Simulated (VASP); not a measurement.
**HoSb: magnetic orders**

Is HoSb a ferromagnet or an antiferromagnet at this level? The start is a cell from a database of measured crystal structures.

Main program and level: VASP 6.6.1; PBE, DFT+U (Ho f 6 eV), spin-polarised, from parallel moments; plane waves and PAW (Ho, Sb), in the first sound run; inputs show where later runs differ.

## (1) The structure

It takes space group Fm-3m (No. 225, cubic). Conventional cell: a = 6.130 Å, b = 6.130 Å, c = 6.130 Å, α = 90.00°, β = 90.00°, γ = 90.00°. Ho has 6 Sb at 3.06 Å nearest. Nearest to Sb lie 6 Ho at 3.06 Å. Farther neighbours are not listed.

Structure file:

```
Ho Sb
1.0
     0.00000    3.06500    3.06500
     3.06500    0.00000    3.06500
     3.06500    3.06500    0.00000
Ho Sb
1 1
Direct
  0.00000 0.00000 0.00000
  0.50000 0.50000 0.50000
```

## (2) Magnetic order, 2 atoms, start order ferro

Each run starts from other signs of the moments at the same geometry and cutoff; gentle mixing helps it keep them. Any wave vector in a name is a fraction of the reciprocal vectors of the first cell as typed.

INCAR reads:

```
SYSTEM = HoSb
PREC = Accurate
ENCUT = 420
EDIFF = 1E-06
NELM = 150
ISMEAR = -1
SIGMA = 0.15
LREAL = .FALSE.
ALGO = Normal
GGA = PE
NBANDS = 20
ISPIN = 2
MAGMOM = 4 0
LDAU = .TRUE.
LDAUTYPE = 2
LDAUL = 3 -1
LDAUU = 6 0
LDAUJ = 0 0
LDAUPRINT = 1
LASPH = .TRUE.
LMAXMIX = 6
AMIX = 0.2
BMIX = 1E-04
AMIX_MAG = 0.8
BMIX_MAG = 1E-04
LORBIT = 11
LWAVE = .FALSE.
LCHARG = .TRUE.
KPAR = 4
```

POSCAR reads:

```
HoSb
1.0
    0.0000000000      3.0650000000      3.0650000000
    3.0650000000      0.0000000000      3.0650000000
    3.0650000000      3.0650000000      0.0000000000
Ho Sb
1 1
Direct
    0.0000000000      0.0000000000      0.0000000000
    0.5000000000      0.5000000000      0.5000000000
```

KPOINTS reads:

```
Automatic mesh
0
Gamma
10 10 10
0 0 0
```

The projector-augmented-wave data sets are Ho and Sb (PBE family, release 64).

Started as:

```bash
$ mpirun -np 4 vasp_std
```

The program printed:

```text
[banner, memory and clock lines left out]
running    4 mpi-ranks, on    1 nodes
 distrk:  each k-point on    1 cores,    4 groups
 distr:  one band on    1 cores,    1 groups

 POSCAR found type information on POSCAR HoSb
 POSCAR found :  2 types and       2 ions
 LDA part: xc-table for (Slater+PW92), standard interpolation
 POSCAR, INCAR and KPOINTS ok, starting setup
 FFT: planning ... GRIDC
 FFT: planning ... GRID_SOFT
 FFT: planning ... GRID
 WAVECAR not read
 entering main loop
       N       E                     dE             d eps       ncg     rms          rms(c)
DAV:   1     0.142803957821E+03    0.14280E+03   -0.85505E+03  4776   0.517E+03
DAV:   2     0.172340074134E+02   -0.12557E+03   -0.11793E+03  4872   0.448E+02
DAV:   3    -0.351126968880E+01   -0.20745E+02   -0.20048E+02  5100   0.113E+02
DAV:   4    -0.601849658235E+01   -0.25072E+01   -0.24812E+01  7172   0.298E+01
DAV:   5    -0.617899777514E+01   -0.16050E+00   -0.16038E+00  6068   0.960E+00    0.308E+01
DAV:   6    -0.712122558276E+01   -0.94223E+00   -0.24820E+00  4836   0.700E+01    0.259E+01
DAV:   7    -0.725700644059E+01   -0.13578E+00   -0.18252E+00  5084   0.306E+01    0.226E+01
DAV:   8    -0.876723752382E+01   -0.15102E+01   -0.32625E+00  5604   0.557E+01    0.213E+01
DAV:   9    -0.982610583913E+01   -0.10589E+01   -0.68482E-01  7008   0.198E+01    0.201E+01
DAV:  10    -0.947576118725E+01    0.35034E+00   -0.12538E-01  5976   0.123E+01    0.185E+01
DAV:  11    -0.947194639569E+01    0.38148E-02   -0.79443E-02  6440   0.594E+00    0.163E+01
DAV:  12    -0.980713699779E+01   -0.33519E+00   -0.88345E-02  4792   0.121E+01    0.314E+01
DAV:  13    -0.104986669389E+02   -0.69153E+00   -0.14857E-01  5692   0.126E+01    0.143E+01
DAV:  14    -0.109929245722E+02   -0.49426E+00   -0.44690E-02  6052   0.645E+00    0.700E+00
DAV:  15    -0.111985428391E+02   -0.20562E+00   -0.18470E-02  6024   0.385E+00    0.545E+00
DAV:  16    -0.112931027234E+02   -0.94560E-01   -0.32713E-02  4920   0.507E+00    0.391E+00
DAV:  17    -0.113168099337E+02   -0.23707E-01   -0.74254E-03  6288   0.102E+00    0.212E+00
DAV:  18    -0.113256740055E+02   -0.88641E-02   -0.80830E-03  4848   0.249E+00    0.182E+00
DAV:  19    -0.113343855835E+02   -0.87116E-02   -0.58083E-03  5140   0.136E+00    0.101E+00
DAV:  20    -0.113387298710E+02   -0.43443E-02   -0.56756E-03  4932   0.192E+00    0.116E+00
DAV:  21    -0.113346639402E+02    0.40659E-02   -0.61953E-03  5636   0.208E+00    0.124E+00
DAV:  22    -0.113320904406E+02    0.25735E-02   -0.34019E-03  6616   0.134E+00    0.813E-01
DAV:  23    -0.113326183144E+02   -0.52787E-03   -0.32909E-03  5084   0.151E+00    0.103E+00
DAV:  24    -0.113325996306E+02    0.18684E-04   -0.57006E-03  7028   0.895E-01    0.395E-01
DAV:  25    -0.113327819446E+02   -0.18231E-03   -0.41226E-04  6288   0.184E-01    0.302E-01
DAV:  26    -0.113327897789E+02   -0.78343E-05   -0.51534E-05  6184   0.134E-01    0.206E-01
DAV:  27    -0.113334565100E+02   -0.66673E-03   -0.18866E-03  5080   0.121E+00    0.273E-01
DAV:  28    -0.113335698022E+02   -0.11329E-03   -0.72518E-04  7008   0.573E-01    0.294E-01
DAV:  29    -0.113334923031E+02    0.77499E-04   -0.23399E-04  5756   0.351E-01    0.269E-01
DAV:  30    -0.113334806375E+02    0.11666E-04   -0.20601E-05  6244   0.325E-02    0.212E-01
DAV:  31    -0.113334921801E+02   -0.11543E-04   -0.10651E-05  4924   0.821E-02    0.100E-01
DAV:  32    -0.113335316126E+02   -0.39432E-04   -0.15314E-04  5188   0.362E-01    0.531E-02
DAV:  33    -0.113335416820E+02   -0.10069E-04   -0.43494E-05  7284   0.922E-02    0.829E-02
DAV:  34    -0.113335423466E+02   -0.66467E-06   -0.97994E-06  5620   0.807E-02
   1 F= -.11333542E+02 E0= -.11284372E+02  d E =-.983410E-01  mag=     3.8823
```

The job ended after 50 s (4 MPI ranks of AMD EPYC 9R45, shared host; peak memory 0.91 GiB).

The logs omit lines about the potential files and the build; timing stands in the text.

Parts of OUTCAR (step 2):

```text
ion  position               nearest neighbor table
   1  0.000  0.000  0.000-   2 3.06   2 3.06   2 3.06   2 3.06   2 3.06   2 3.06
   2  0.500  0.500  0.500-   1 3.06   1 3.06   1 3.06   1 3.06   1 3.06   1 3.06

  LATTYP: Found a face centered cubic cell.
 ALAT       =     6.1300000000

 Subroutine GETGRP returns: Found 48 space group operations
 (whereof 48 operations were pure point group operations)

The static configuration has the point symmetry O_h .

 Found     47 irreducible k-points:

   k-points           NKPTS =     47   k-points in BZ     NKDIM =     47   number of bands    NBANDS=     20

   dimension x,y,z NGX =    30 NGY =   30 NGZ =   30
   dimension x,y,z NGXF=    60 NGYF=   60 NGZF=   60

   ENCUT  =  420.0 eV  30.87 Ry    5.56 a.u.   7.24  7.24  7.24*2*pi/ulx,y,z

   NELECT =      26.0000    total number of electrons

 k-points in reciprocal lattice and weights: Automatic mesh
   0.00000000  0.00000000  0.00000000       0.001
   0.10000000  0.00000000  0.00000000       0.008
   0.20000000  0.00000000  0.00000000       0.008
   0.30000000  0.00000000  0.00000000       0.008
   0.40000000  0.00000000  0.00000000       0.008
   0.50000000  0.00000000  0.00000000       0.004
   0.10000000  0.10000000  0.00000000       0.006
   0.20000000  0.10000000  0.00000000       0.024
   0.30000000  0.10000000  0.00000000       0.024
[...]
-0.30000000  0.40000000  0.20000000       0.024
  -0.30000000  0.50000000  0.20000000       0.012

atom =   1  type =  1  l = 3

 onsite density matrix

spin component  1

  0.9932 -0.0000 -0.0005 -0.0000  0.0000  0.0000 -0.0000
 -0.0000  0.9941  0.0000  0.0000  0.0000 -0.0000  0.0000
 -0.0005  0.0000  0.9935  0.0000 -0.0000  0.0000 -0.0000
 -0.0000  0.0000  0.0000  0.9929 -0.0000 -0.0000  0.0000
  0.0000  0.0000 -0.0000 -0.0000  0.9935  0.0000  0.0005
  0.0000 -0.0000  0.0000 -0.0000  0.0000  0.9938  0.0000
 -0.0000  0.0000 -0.0000  0.0000  0.0005  0.0000  0.9932

spin component  2

  0.6194  0.0000  0.4775 -0.0000 -0.0000  0.0000 -0.0000
  0.0000  0.1423 -0.0000 -0.0000 -0.0000 -0.0000 -0.0000
  0.4775 -0.0000  0.3728  0.0000  0.0000  0.0000  0.0000
 -0.0000 -0.0000  0.0000  0.9893 -0.0000  0.0000  0.0000
 -0.0000 -0.0000  0.0000 -0.0000  0.3728 -0.0000 -0.4775
  0.0000 -0.0000  0.0000  0.0000 -0.0000  0.0029 -0.0000
 -0.0000 -0.0000  0.0000  0.0000 -0.4775 -0.0000  0.6194

 occupancies and eigenvectors

  o =  0.0029  v =  0.0000  0.0000  0.0000  0.0000  0.0000  0.0000  0.0000  0.0001  0.0000 -0.0001 -0.0000  0.7906 -0.0027  0.6124      0.0000  0.0000  0.0000  0.0000  0.0000  0.0000  0.0000  0.0000  0.0000  0.0000  0.0000  0.0000  0.0000  0.0000
  o =  0.0029  v =  0.0000  0.0000  0.0000  0.0000  0.0000  0.0000  0.0000 -0.6124  0.0000  0.7906 -0.0000  0.0001 -0.0000  0.0001      0.0000  0.0000  0.0000  0.0000  0.0000  0.0000  0.0000  0.0000  0.0000  0.0000  0.0000  0.0000  0.0000  0.0000
  o =  0.0029  v =  0.0000  0.0000  0.0000  0.0000  0.0000  0.0000  0.0000  0.0000 -0.0000 -0.0000  0.0000 -0.0022 -1.0000 -0.0017      0.0000  0.0000  0.0000  0.0000  0.0000  0.0000  0.0000  0.0000  0.0000  0.0000  0.0000  0.0000  0.0000  0.0000
  o =  0.1423  v =  0.0000  0.0000  0.0000  0.0000  0.0000  0.0000  0.0000  0.0000  1.0000 -0.0000  0.0000 -0.0000 -0.0000  0.0000      0.0000  0.0000  0.0000  0.0000  0.0000  0.0000  0.0000  0.0000  0.0000  0.0000  0.0000  0.0000  0.0000  0.0000
  o =  0.9893  v =  0.0000  0.0000  0.0000  0.0000  0.0000  0.0000  0.0000  0.0000  0.0000  0.0000  0.0544  0.6115 -0.0000 -0.7894      0.0000  0.0000  0.0000  0.0000  0.0000  0.0000  0.0000  0.0000  0.0000  0.0000  0.0000  0.0000  0.0000  0.0000
  o =  0.9893  v =  0.0000  0.0000  0.0000  0.0000  0.0000  0.0000  0.0000  0.7906 -0.0000  0.6124 -0.0000  0.0000  0.0000 -0.0000      0.0000  0.0000  0.0000  0.0000  0.0000  0.0000  0.0000  0.0000  0.0000  0.0000  0.0000  0.0000  0.0000  0.0000
  o =  0.9893  v =  0.0000  0.0000  0.0000  0.0000  0.0000  0.0000  0.0000 -0.0000  0.0000 -0.0000 -0.9985  0.0333  0.0000 -0.0430      0.0000  0.0000  0.0000  0.0000  0.0000  0.0000  0.0000  0.0000  0.0000  0.0000  0.0000  0.0000  0.0000  0.0000
  o =  0.9929  v =  0.0005 -0.0000  0.0004  0.9937 -0.0688  0.0000  0.0888  0.0000  0.0000  0.0000  0.0000  0.0000  0.0000  0.0000      0.0000  0.0000  0.0000  0.0000  0.0000  0.0000  0.0000  0.0000  0.0000  0.0000  0.0000  0.0000  0.0000  0.0000
  o =  0.9929  v = -0.0007  0.0000 -0.0005  0.1123  0.6085  0.0000 -0.7856  0.0000  0.0000  0.0000  0.0000  0.0000  0.0000  0.0000      0.0000  0.0000  0.0000  0.0000  0.0000  0.0000  0.0000  0.0000  0.0000  0.0000  0.0000  0.0000  0.0000  0.0000
  o =  0.9929  v =  0.7906 -0.0000  0.6124 -0.0005  0.0006  0.0000 -0.0007  0.0000  0.0000  0.0000  0.0000  0.0000  0.0000  0.0000      0.0000  0.0000  0.0000  0.0000  0.0000  0.0000  0.0000  0.0000  0.0000  0.0000  0.0000  0.0000  0.0000  0.0000
  o =  0.9938  v =  0.0000  0.0000 -0.0000  0.0000 -0.7905 -0.0144 -0.6123  0.0000  0.0000  0.0000  0.0000  0.0000  0.0000  0.0000      0.0000  0.0000  0.0000  0.0000  0.0000  0.0000  0.0000  0.0000  0.0000  0.0000  0.0000  0.0000  0.0000  0.0000
  o =  0.9938  v =  0.6124 -0.0000 -0.7906 -0.0000  0.0000 -0.0000  0.0000  0.0000  0.0000  0.0000  0.0000  0.0000  0.0000  0.0000      0.0000  0.0000  0.0000  0.0000  0.0000  0.0000  0.0000  0.0000  0.0000  0.0000  0.0000  0.0000  0.0000  0.0000
  o =  0.9938  v =  0.0000 -0.0000  0.0000  0.0000  0.0114 -0.9999  0.0088  0.0000  0.0000  0.0000  0.0000  0.0000  0.0000  0.0000      0.0000  0.0000  0.0000  0.0000  0.0000  0.0000  0.0000  0.0000  0.0000  0.0000  0.0000  0.0000  0.0000  0.0000
  o =  0.9941  v =  0.0000  1.0000 -0.0000  0.0000  0.0000 -0.0000  0.0000  0.0000  0.0000  0.0000  0.0000  0.0000  0.0000  0.0000      0.0000  0.0000  0.0000  0.0000  0.0000  0.0000  0.0000  0.0000  0.0000  0.0000  0.0000  0.0000  0.0000  0.0000

 average (electrostatic) potential at core
       1 -38.0728       2 -86.7176

 E-fermi :   4.7093

 spin component 1
 k-point     1 :       0.0000    0.0000    0.0000
  band No.  band energies     occupation
    ...
      8      -3.0474      1.00000
      9      -3.0474      1.00000
     10      -1.9407      1.00000
     11      -1.9407      1.00000
     12      -1.9407      1.00000
     13       5.8599      0.00047
     14       5.8599      0.00047
     15       5.8599      0.00047
     16       6.1344      0.00007
     17       6.1344      0.00007
    ...

 k-point     2 :       0.1000    0.0000    0.0000
  band No.  band energies     occupation
    ...
      8      -3.0489      1.00000
      9      -3.0473      1.00000
     10      -1.9390      1.00000
     11      -1.9376      1.00000
     12      -1.9376      1.00000
     13       4.7172      0.48699
     14       5.1538      0.04912
     15       5.1538      0.04912
     16       6.3642      0.00002
     17       6.3642      0.00002
    ...

 k-point     3 :       0.2000    0.0000    0.0000
  band No.  band energies     occupation
    ...
     11      -1.9297      1.00000
     12      -1.9297      1.00000
     13       3.2640      0.99993
     14       4.3350      0.92382
     15       4.3350      0.92381
     16       6.7324      0.00000
     17       6.7324      0.00000
     18       6.7724      0.00000
     19       9.0955      0.00000
     20       9.0955      0.00000

 k-point     4 :       0.3000    0.0000    0.0000
  band No.  band energies     occupation
    ...
     11      -1.9192      1.00000
     12      -1.9118      1.00000
     13       1.9366      1.00000
     14       3.7108      0.99872
     15       3.7108      0.99872
     16       7.0421      0.00000
     17       7.2750      0.00000
     18       7.2750      0.00000
     19      10.4427      0.00000
     20      10.4427      0.00000

 k-point     5 :       0.4000    0.0000    0.0000
  band No.  band energies     occupation
    ...
     11      -1.9102      1.00000
     12      -1.8671      1.00000
     13       0.9206      1.00000
     14       3.3248      0.99990
     15       3.3248      0.99990
     16       7.5553      0.00000
     17       7.8763      0.00000
     18       7.8763      0.00000
     19       9.4839      0.00000
     20      11.3100      0.00000

 k-point     6 :       0.5000    0.0000    0.0000
  band No.  band energies     occupation
    ...
     11      -1.9069      1.00000
     12      -1.8297      1.00000
     13       0.5037      1.00000
     14       3.1943      0.99996
     15       3.1943      0.99996
     16       8.1897      0.00000
     17       8.1897      0.00000
     18       8.2851      0.00000
     19       8.4629      0.00000
     20      11.2460      0.00000

  Total        0.9027487      0.9027487      0.9027487      0.0000000      0.0000000      0.0000000
  in kB       25.1163217     25.1163217     25.1163217      0.0000000      0.0000000      0.0000000
  external PRESSURE =      25.1163217 kB  Pullay stress =       0.0000000 kB

  energy-cutoff  :      420.00
  volume of cell :       57.59
      direct lattice vectors                 reciprocal lattice vectors
     0.000000000  3.065000000  3.065000000    -0.163132137  0.163132137  0.163132137
     3.065000000  0.000000000  3.065000000     0.163132137 -0.163132137  0.163132137
     3.065000000  3.065000000  0.000000000     0.163132137  0.163132137 -0.163132137

 POSITION                                       TOTAL-FORCE (eV/Angst)
 -----------------------------------------------------------------------------------
      0.00000      0.00000      0.00000         0.000000      0.000000     -0.000000
      3.06500      3.06500      3.06500        -0.000000     -0.000000      0.000000
 -----------------------------------------------------------------------------------
    total drift:                               -0.000000     -0.000000     -0.000000

  FREE ENERGIE OF THE ION-ELECTRON SYSTEM (eV)
  ---------------------------------------------------
  free  energy   TOTEN  =       -11.3335423466 eV

  energy  without entropy=      -11.2352013101  energy(sigma->0) =      -11.28437183

 total charge
# of ion       s       p       d       f       tot
--------------------------------------------------
    1        2.065   5.738   0.524  10.066  18.392
    2        1.118   1.454   0.014   0.000   2.587
--------------------------------------------------
tot          3.183   7.192   0.538  10.066  20.978

 magnetization (x)
# of ion       s       p       d       f       tot
--------------------------------------------------
    1        0.003  -0.031   0.025   3.834   3.831
    2       -0.003  -0.013   0.000   0.000  -0.015
--------------------------------------------------
tot         -0.000  -0.044   0.026   3.834   3.816

[... 6 further parts left out ...]
```

The cell holds one magnetic atom, so no antiferromagnetic order fits into it. DFT+U on an f shell has many metastable occupations, and no search among them was made.

Numbers from this step:

| Property | Result |
| --- | --- |
| electronic cycles | 34 |
| electrons | 26 |
| free energy (TOTEN) | -11.33 eV |
| energy at zero smearing | -11.28 eV |
| Fermi energy | 4.709 eV |
| moment of the cell, from the last line of the log | 3.882 μB |
| metallic | yes |

Spin moment in the PAW sphere by atom:

```
atom  spin moment in the PAW sphere (μB)
 Ho1                                3.83
 Sb2                               -0.01
```

Spin density in the ac plane of the conventional cell at fractional y = 0.000, with atoms of Ho and Sb within 0.2 Å of it.

Ten even steps from '_' (0.0 e/Å³) to '@' (6.7 e/Å³), each cell a mean:
```
##--__________________________..**
..______________________________..
__________________________________
__________________________________
__________________________________
__________________________________
________________....______________
______________--##++..____________
______________==@@##..____________
______________::==--______________
__________________________________
__________________________________
__________________________________
__________________________________
__________________________________
--..____________________________--
@@--__________________________..##
```
Columns run along a (6.1 Å), rows up along c (6.1 Å), edges of the conventional cell, whose origin can differ from the input's. Atoms in or near the plane, at fractional coordinates: Ho at (0.00, 0.00), Ho at (0.50, 0.50), Sb at (0.50, 0.00), Sb at (0.00, 0.50).

Valence density in the ac plane of the conventional cell at fractional y = 0.000, with atoms of Ho and Sb within 0.2 Å of it. It is the smooth field of the valence electrons, not physical close to the nuclei.

Ten steps, logarithmic in the rise over the least value, from '_' (0 e/Å³) to '@' (19 e/Å³), each cell a mean:
```
@@%%++--::----::....----::::==##@@
##**--::::::------------::::--==##
==--::::::::::--------::::::::--==
::::::::::::::::--::::::::::::::::
::::::::::::::::::::::::::::::::::
----::::::::::--==----::::::::----
------::::::--**##**==--::::------
..::----::--++%%@@@@**--::::----..
__::----::--**%%@@@@##==::------..
::------::--==##%%%%**--::::----::
------::::::--==**++--::::::::----
----::::::::::------::::::::::::--
::::::::::::::::::::::::::::::::::
--::::::::::::------::::::::::::--
++==--::::::----------::::::::--++
%%##==::::------::::----::::--**%%
@@%%++--::----::__..----::::==##@@
```
Columns run along a (6.1 Å), rows up along c (6.1 Å), edges of the conventional cell, whose origin can differ from the input's. Atoms in or near the plane, at fractional coordinates: Ho at (0.00, 0.00), Ho at (0.50, 0.50), Sb at (0.50, 0.00), Sb at (0.00, 0.50).

The largest moment at the end is 3.83 μB, and the moments of the cell sum to 3.88 μB.

(Continued in part 2 of 3.)

[Lines on the potential files, build, host, timing and source positions are cut from VASP's logs without a mark.]

[Logs are printed without paths, hosts, clocks, repeated set-up lines and the standing remarks that a program may print on its own settings, such as how far it seeks lower states.]

[Hosts, paths, dates, database ids (printed as entryN), source tags and the programs' standing remarks are cut or masked in the printed files.]

[Runs that stopped without an error message from VASP are left out.]

[In band tables of VASP the shares of atoms and orbitals are scaled to a sum of 1 inside the atoms' spheres.]
